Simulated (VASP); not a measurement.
# EuVO4 (I4_1/amd) in VASP: single point with PBEsol

Aim: the single point of EuVO4 with PBEsol.

All numbers are computed with VASP 6.6.1; they aren't measurements. Logs are shortened: lines on timing, memory, paths and dates and some standing lists are left out, and cuts for length are marked.

### 1 The cell of the first run

Symmetry: I4_1/amd, No. 141, tetragonal system. The conventional cell has a = 7.200 Å, b = 7.200 Å, c = 6.350 Å, α = 90.00°, β = 90.00°, γ = 90.00°. Within 3.2 Å of Eu (site symmetry -4m2) lie 8 O at 2.32 to 2.61 Å and 2 V at 3.17 Å. Within 2.2 Å of V (site symmetry -4m2) lie 4 O at 1.67 Å. Within 2.2 Å of O (site symmetry m) lie 1 V at 1.67 Å.

### 2 Single point, PBEsol, collinear spin, ferromagnetic start

Input file INCAR:

```
SYSTEM = EuVO4
PREC     = Accurate       ! precision mode
ENCUT    = 600            ! plane-wave cutoff, eV
EDIFF    = 1E-6           ! SCF threshold, eV
ISMEAR   = 0              ! smearing method
SIGMA    = 0.1            ! smearing width, eV
LREAL    = .False.        ! projectors in reciprocal space
LASPH    = .True.         ! aspherical terms in the spheres
NELM     = 200            ! most SCF steps
ALGO     = Normal         ! electronic algorithm
ISIF     = 2              ! what is computed and relaxed
LWAVE    = .False.        ! write WAVECAR
LCHARG   = .False.        ! write CHGCAR
ISPIN    = 2              ! spin polarisation
MAGMOM   = 6 6 0 0 0 0 0 0 0 0 0 0 ! initial moments
LORBIT   = 11             ! projections on sites
LMAXMIX  = 6              ! l up to which the mixer works
GGA      = PS             ! functional
NBANDS   = 70             ! bands
GGA_COMPAT= .False.
```

Input file KPOINTS:

```
regular mesh
0
Gamma
  4 4 4
  0 0 0
```

Input file POSCAR:

```
EuVO4
1.0
   -3.6000000000      3.6000000000      3.1750000000
    3.6000000000     -3.6000000000      3.1750000000
    3.6000000000      3.6000000000     -3.1750000000
Eu V O
2 2 8
Direct
    0.0000000000      0.0000000000      0.0000000000
    0.7500000000      0.2500000000      0.5000000000
    0.5000000000      0.5000000000      0.0000000000
    0.2500000000      0.7500000000      0.5000000000
    0.5400000000      0.3500000000      0.1900000000
    0.1000000000      0.4100000000      0.3100000000
    0.1600000000      0.3500000000      0.8100000000
    0.1000000000      0.7900000000      0.6900000000
    0.2100000000      0.9000000000      0.3100000000
    0.6500000000      0.4600000000      0.8100000000
    0.5900000000      0.9000000000      0.6900000000
    0.6500000000      0.8400000000      0.1900000000
```

Potentials or basis: VASP PAW PBE potentials, release 64 (Eu, V_sv, O).

Run with:

```console
$ cat potpaw_PBE.64/Eu/POTCAR potpaw_PBE.64/V_sv/POTCAR potpaw_PBE.64/O/POTCAR > POTCAR
$ mpirun -np 1 vasp_std > vasp.out
```

OUTCAR:

```text
SYSTEM = EuVO4
   PREC = Accurate
   ENCUT = 600
   EDIFF = 1E-6
   ISMEAR = 0
   LREAL = .False.
   LASPH = .True.
   NELM = 200
   ISIF = 2
   ISPIN = 2
   LORBIT = 11
   GGA = PS

 ion  position               nearest neighbor table
   1  0.000  0.000  0.000-   6 2.32  11 2.32   9 2.32   8 2.32   7 2.61  12 2.61   5 2.61  10 2.61
                             3 3.17   3 3.17
   2  0.750  0.250  0.500-   7 2.32  12 2.32  10 2.32   5 2.32  11 2.61   6 2.61   8 2.61   9 2.61
                             4 3.17   4 3.17
   3  0.500  0.500  0.000-   5 1.67  10 1.67   7 1.67  12 1.67   1 3.17   1 3.17
   4  0.250  0.750  0.500-   8 1.67   9 1.67   6 1.67  11 1.67   2 3.17   2 3.17
   5  0.540  0.350  0.190-   3 1.67   2 2.32   1 2.61
   6  0.100  0.410  0.310-   4 1.67   1 2.32   2 2.61
   7  0.160  0.350  0.810-   3 1.67   2 2.32   1 2.61
   8  0.100  0.790  0.690-   4 1.67   1 2.32   2 2.61
   9  0.210  0.900  0.310-   4 1.67   1 2.32   2 2.61
  10  0.650  0.460  0.810-   3 1.67   2 2.32   1 2.61
  11  0.590  0.900  0.690-   4 1.67   1 2.32   2 2.61
  12  0.650  0.840  0.190-   3 1.67   2 2.32   1 2.61

  LATTYP: Found a body centered tetragonal cell.
 ALAT       =     7.2000000000
 C/A-ratio  =     0.8819444444

  Lattice vectors:

 A1 = (  -3.6000000000,   3.6000000000,   3.1750000000)
 A2 = (   3.6000000000,  -3.6000000000,   3.1750000000)
 A3 = (   3.6000000000,   3.6000000000,  -3.1750000000)

Analysis of symmetry for initial positions (statically):
=====================================================================
 Subroutine PRICEL returns:
 Original cell was already a primitive cell.

 Routine SETGRP: Setting up the symmetry group for a
 body centered tetragonal supercell.

 Subroutine GETGRP returns: Found 16 space group operations
 (whereof  8 operations were pure point group operations)
 out of a pool of 16 trial point group operations.

The static configuration has the point symmetry D_2d.
 The point group associated with its full space group is D_4h.

Analysis of symmetry for dynamics (positions and initial velocities):
=====================================================================
 Subroutine PRICEL returns:
 Original cell was already a primitive cell.

 Routine SETGRP: Setting up the symmetry group for a
 body centered tetragonal supercell.

 Subroutine GETGRP returns: Found 16 space group operations
 (whereof  8 operations were pure point group operations)
 out of a pool of 16 trial point group operations.

The dynamic configuration has the point symmetry D_2d.
 The point group associated with its full space group is D_4h.

Analysis of structural, dynamic, and magnetic symmetry:
=====================================================================
 Subroutine PRICEL returns:
 Original cell was already a primitive cell.

 Routine SETGRP: Setting up the symmetry group for a
 body centered tetragonal supercell.

 Subroutine GETGRP returns: Found 16 space group operations
 (whereof  8 operations were pure point group operations)
 out of a pool of 16 trial point group operations.

The overall configuration has the point symmetry D_2d.
 The point group associated with its full space group is D_4h.

 Subroutine INISYM returns: Found 16 space group operations
 (whereof  8 operations are pure point group operations),
 and found     1 'primitive' translations

----------------------------------------------------------------------------------------

                                     Primitive cell

  volume of cell :     164.5920

[... 88 lines left out ...]
   ISTART =      0    job   : 0-new  1-cont  2-samecut
   ICHARG =      2    charge: 1-file 2-atom 10-const
   ISPIN  =      2    spin polarized calculation?
   LNONCOLLINEAR =      F non collinear calculations
   LSORBIT =      F    spin-orbit coupling
   LASPH  =      T    aspherical Exc in radial PAW
   ENCUT  =  600.0 eV  44.10 Ry    6.64 a.u.  11.98 11.98 11.98*2*pi/ulx,y,z
   NELM   =    200;   NELMIN=  2; NELMDL= -5     # of ELM steps
   EDIFF  = 0.1E-05   stopping-criterion for ELM
   LREAL  =      F    real-space projection
   EDIFFG = 0.1E-04   stopping-criterion for IOM
   NSW    =      0    number of steps for IOM
   IBRION =     -1    ionic relax: 0-MD 1-quasi-New 2-CG
   NFREE  =      0    steps in history (QN), initial steepest desc. (CG)
   ISIF   =      2    stress and relaxation
   ISYM   =      2    0-nonsym 1-usesym 2-fastsym
   POTIM  = 0.5000    time-step for ionic-motion
   TEBEG  =    0.0;   TEEND  =   0.0 temperature during run
   PSTRESS=    0.0 pullay stress
   NELECT =     108.0000    total number of electrons
   NUPDOWN=      -1.0000    fix difference up-down
   EMIN   =  10.00;   EMAX   =-10.00  energy-range for DOS
   EFERMI =   0.00;   METHOD = LEGACY
   ISMEAR =     0;   SIGMA  =   0.10  broadening in eV -4-tet -1-fermi 0-gaus
   EFERMI_NEDOS =   21; number of points for ismear=-14 and -15
   IALGO  =     38    algorithm
   IMIX   =      4    mixing-type and parameters
     AMIX     =   0.40;   BMIX     =  1.00
     AMIX_MAG =   1.60;   BMIX_MAG =  1.00
  volume/ion in A,a.u.               =      13.72        92.56
  Fermi-wavevector in a.u.,A,eV,Ry     =   1.422590  2.688306 27.534969  2.023763
  Thomas-Fermi vector in A             =   2.543278
   LORBIT       =     11    0 simple, 1 ext, 2 COOP (PROOUT), +10 PAW based schemes
   GGA     = PS    functional components
   LHFCALC =     F    Hartree Fock is set to
   AEXX    =    0.0000 exact exchange contribution
   IVDW    =     0    specifies the selected vdW correction
   LEPSILON=     F    determine dielectric tensor
   LRPA    =     F    only Hartree local field effects (RPA)
 spin polarized calculation
 Gauss-broadening in eV      SIGMA  =   0.10
  energy-cutoff  :      600.00
  volume of cell :      164.59
 maximum number of plane-waves:      5509
   NGX = 23   NGY = 23   NGZ = 23

 number of electron     108.0000000 magnetization      11.9999565

 Free energy of the ion-electron system (eV)
  ---------------------------------------------------
  ext. energy  EPLUGINS =         0.00000000
  ---------------------------------------------------
  free energy    TOTEN  =      -117.00809571 eV

  energy without entropy =     -116.90252652  energy(sigma->0) =     -116.95531111

 E-fermi :   1.4811     XC(G=0): -10.5351

 val. band max:        1.4771038389   @ k =   0.2500   0.2500   0.2500
 cond. band min:       1.4947261523   @ k =   0.2500   0.0000  -0.0000
 fundamental gap:      0.0176223133
 Fermi energy:         1.4811240792

 spin component 1

 k-point     1 :       0.0000    0.0000    0.0000
  band No.  band energies     occupation
      1     -61.9934      1.00000
      2     -61.9929      1.00000
      3     -38.7297      1.00000
      4     -38.7060      1.00000
      5     -36.2319      1.00000
      6     -36.2313      1.00000
[... 886 lines left out ...]
     65       5.5845      0.00000
     66       5.5845      0.00000
 Fermi energy:         1.4811240792

 spin component 2

 k-point     1 :       0.0000    0.0000    0.0000
  band No.  band energies     occupation
      1     -61.9598      1.00000
      2     -61.9592      1.00000
      3     -36.2012      1.00000
      4     -36.2006      1.00000
      5     -36.1125      1.00000
      6     -36.1125      1.00000
[... 886 lines left out ...]
     65       5.8944      0.00000
     66       5.8944      0.00000
 [bands above 66 left out]

------------------------ aborting loop because EDIFF is reached ----------------------------------------

  FORCE on cell =-STRESS in cart. coord.  units (eV):
  Direction    XX          YY          ZZ          XY          YZ          ZX
  --------------------------------------------------------------------------------------
  -------------------------------------------------------------------------------------
  Total        5.3919469      5.3919469      8.2474396      0.0000000     -0.0000000      0.0000000
  in kB       52.4864822     52.4864822     80.2825215      0.0000000     -0.0000000      0.0000000
  external PRESSURE =      61.7518286 kB  Pullay stress =       0.0000000 kB

 VOLUME and BASIS-vectors are now :
 -----------------------------------------------------------------------------
  energy-cutoff  :      600.00
  volume of cell :      164.59
      direct lattice vectors                 reciprocal lattice vectors
    -3.600000000  3.600000000  3.175000000     0.000000000  0.138888889  0.157480315
     3.600000000 -3.600000000  3.175000000     0.138888889  0.000000000  0.157480315
     3.600000000  3.600000000 -3.175000000     0.138888889  0.138888889  0.000000000

 POSITION                                       TOTAL-FORCE (eV/Angst)
 -----------------------------------------------------------------------------------
      0.00000      0.00000      0.00000         0.000000     -0.000000     -0.000000
     -0.00000      3.60000      1.58750        -0.000000     -0.000000     -0.000000
      0.00000      0.00000      3.17500         0.000000     -0.000000     -0.000000
      3.60000     -0.00000      1.58750        -0.000000     -0.000000     -0.000000
     -0.00000      1.36800      2.22250         0.000000      1.152986     -1.849393
      2.23200      0.00000      0.63500        -1.152986     -0.000000     -1.849393
      3.60000      2.23200     -0.95250        -0.000000     -1.152986     -1.849393
      4.96800      0.00000      0.63500         1.152986     -0.000000     -1.849393
      3.60000     -1.36800      2.54000        -0.000000     -1.152986      1.849393
      2.23200      3.60000      0.95250        -1.152986     -0.000000      1.849393
      3.60000      1.36800      2.54000         0.000000      1.152986      1.849393
      1.36800     -0.00000      4.12750         1.152986      0.000000      1.849393
 -----------------------------------------------------------------------------------
    total drift:                                0.000000     -0.000000     -0.000000

  FREE ENERGIE OF THE ION-ELECTRON SYSTEM (eV)
  ---------------------------------------------------
  free  energy   TOTEN  =      -117.0080957077 eV

  energy  without entropy=     -116.9025265150  energy(sigma->0) =     -116.95531111

 total charge

# of ion       s       p       d       f       tot
--------------------------------------------------
    1        2.029   5.726   0.477   6.224  14.457
    2        2.029   5.726   0.477   6.224  14.457
    3        2.465   6.542   3.506   0.000  12.512
    4        2.465   6.542   3.506   0.000  12.512
    5        1.574   3.452   0.000   0.000   5.027
    6        1.574   3.452   0.000   0.000   5.027
    7        1.574   3.452   0.000   0.000   5.027
    8        1.574   3.452   0.000   0.000   5.027
    9        1.574   3.452   0.000   0.000   5.027
   10        1.574   3.452   0.000   0.000   5.027
   11        1.574   3.452   0.000   0.000   5.027
   12        1.574   3.452   0.000   0.000   5.027
--------------------------------------------------
tot         21.581  52.155   7.965  12.449  94.150

 magnetization (x)

# of ion       s       p       d       f       tot
--------------------------------------------------
    1       -0.010  -0.092   0.058   6.069   6.025
    2       -0.010  -0.092   0.058   6.069   6.025
    3       -0.000  -0.001   0.034   0.000   0.033
    4       -0.000  -0.001   0.034   0.000   0.033
    5       -0.002  -0.054   0.000   0.000  -0.056
    6       -0.002  -0.054   0.000   0.000  -0.056
    7       -0.002  -0.054   0.000   0.000  -0.056
    8       -0.002  -0.054   0.000   0.000  -0.056
    9       -0.002  -0.054   0.000   0.000  -0.056
   10       -0.002  -0.054   0.000   0.000  -0.056
   11       -0.002  -0.054   0.000   0.000  -0.056
   12       -0.002  -0.054   0.000   0.000  -0.056
--------------------------------------------------
tot         -0.035  -0.616   0.184  12.138  11.671
```

It took 31 min on 1 thread of Intel Xeon 8259CL, shared host; peak memory 0.62 GiB.

Results:

* Free energy: -117.0081 eV
* Pressure: 6.2 GPa
* Largest force: 2.179 eV/Å
* Band gap on the k mesh: zero (filled and empty bands overlap)
* Net moment: 12.00 μB per cell
* Site moments: Eu +6.03; V +0.03; O -0.06 μB
* Valence electrons inside the program's atomic spheres: Eu 14.46; V 12.51; O 5.03

Forces on the atoms (eV/Å):
```
Eu   0.000  0.000  0.000
Eu   0.000  0.000  0.000
V    0.000  0.000  0.000
V    0.000  0.000  0.000
O    0.000  1.153 -1.849
O   -1.153  0.000 -1.849
O    0.000 -1.153 -1.849
O    1.153  0.000 -1.849
O    0.000 -1.153  1.849
O   -1.153  0.000  1.849
O    0.000  1.153  1.849
O    1.153  0.000  1.849
```

Levels at points of the mesh, in eV from the Fermi level:
Spin up:
| k point | band 58 | band 59 | band 60 | band 61 | band 62 | band 63 |
| --- | --- | --- | --- | --- | --- | --- |
| (0.00, 0.00, 0.00) | -0.12 | -0.10 | -0.10 | 0.07 | 0.07 | 2.75 |
| (0.50, 0.00, 0.00) | -0.14 | -0.10 | -0.07 | -0.01 | 0.03 | 3.61 |
| (0.50, 0.50, 0.00) | -0.07 | -0.04 | -0.04 | 0.04 | 0.04 | 3.45 |
| (0.50, 0.50, 0.50) | -0.13 | 0.01 | 0.01 | 0.09 | 0.09 | 3.72 |
Spin down:
```tsv
k point	band 45	band 46	band 47	band 48	band 49	band 50	band 51	band 52
(0.00, 0.00, 0.00)	-0.99	-0.88	-0.88	-0.44	2.90	3.31	3.71	3.94
(0.50, 0.00, 0.00)	-1.29	-1.19	-0.68	-0.67	3.37	3.52	3.53	3.79
(0.50, 0.50, 0.00)	-1.17	-1.17	-0.85	-0.85	3.35	3.35	3.76	3.76
(0.50, 0.50, 0.50)	-1.43	-1.43	-1.23	-1.23	3.49	3.49	3.98	3.98
```

Caveat: the cell stands under pressure; the PAW data sets were made with another functional, which shifts forces and pressure a little; spin-orbit coupling is left out, which moves the levels of the heavy elements; semilocal functionals describe open f shells poorly, which spoils levels, moments and volumes.
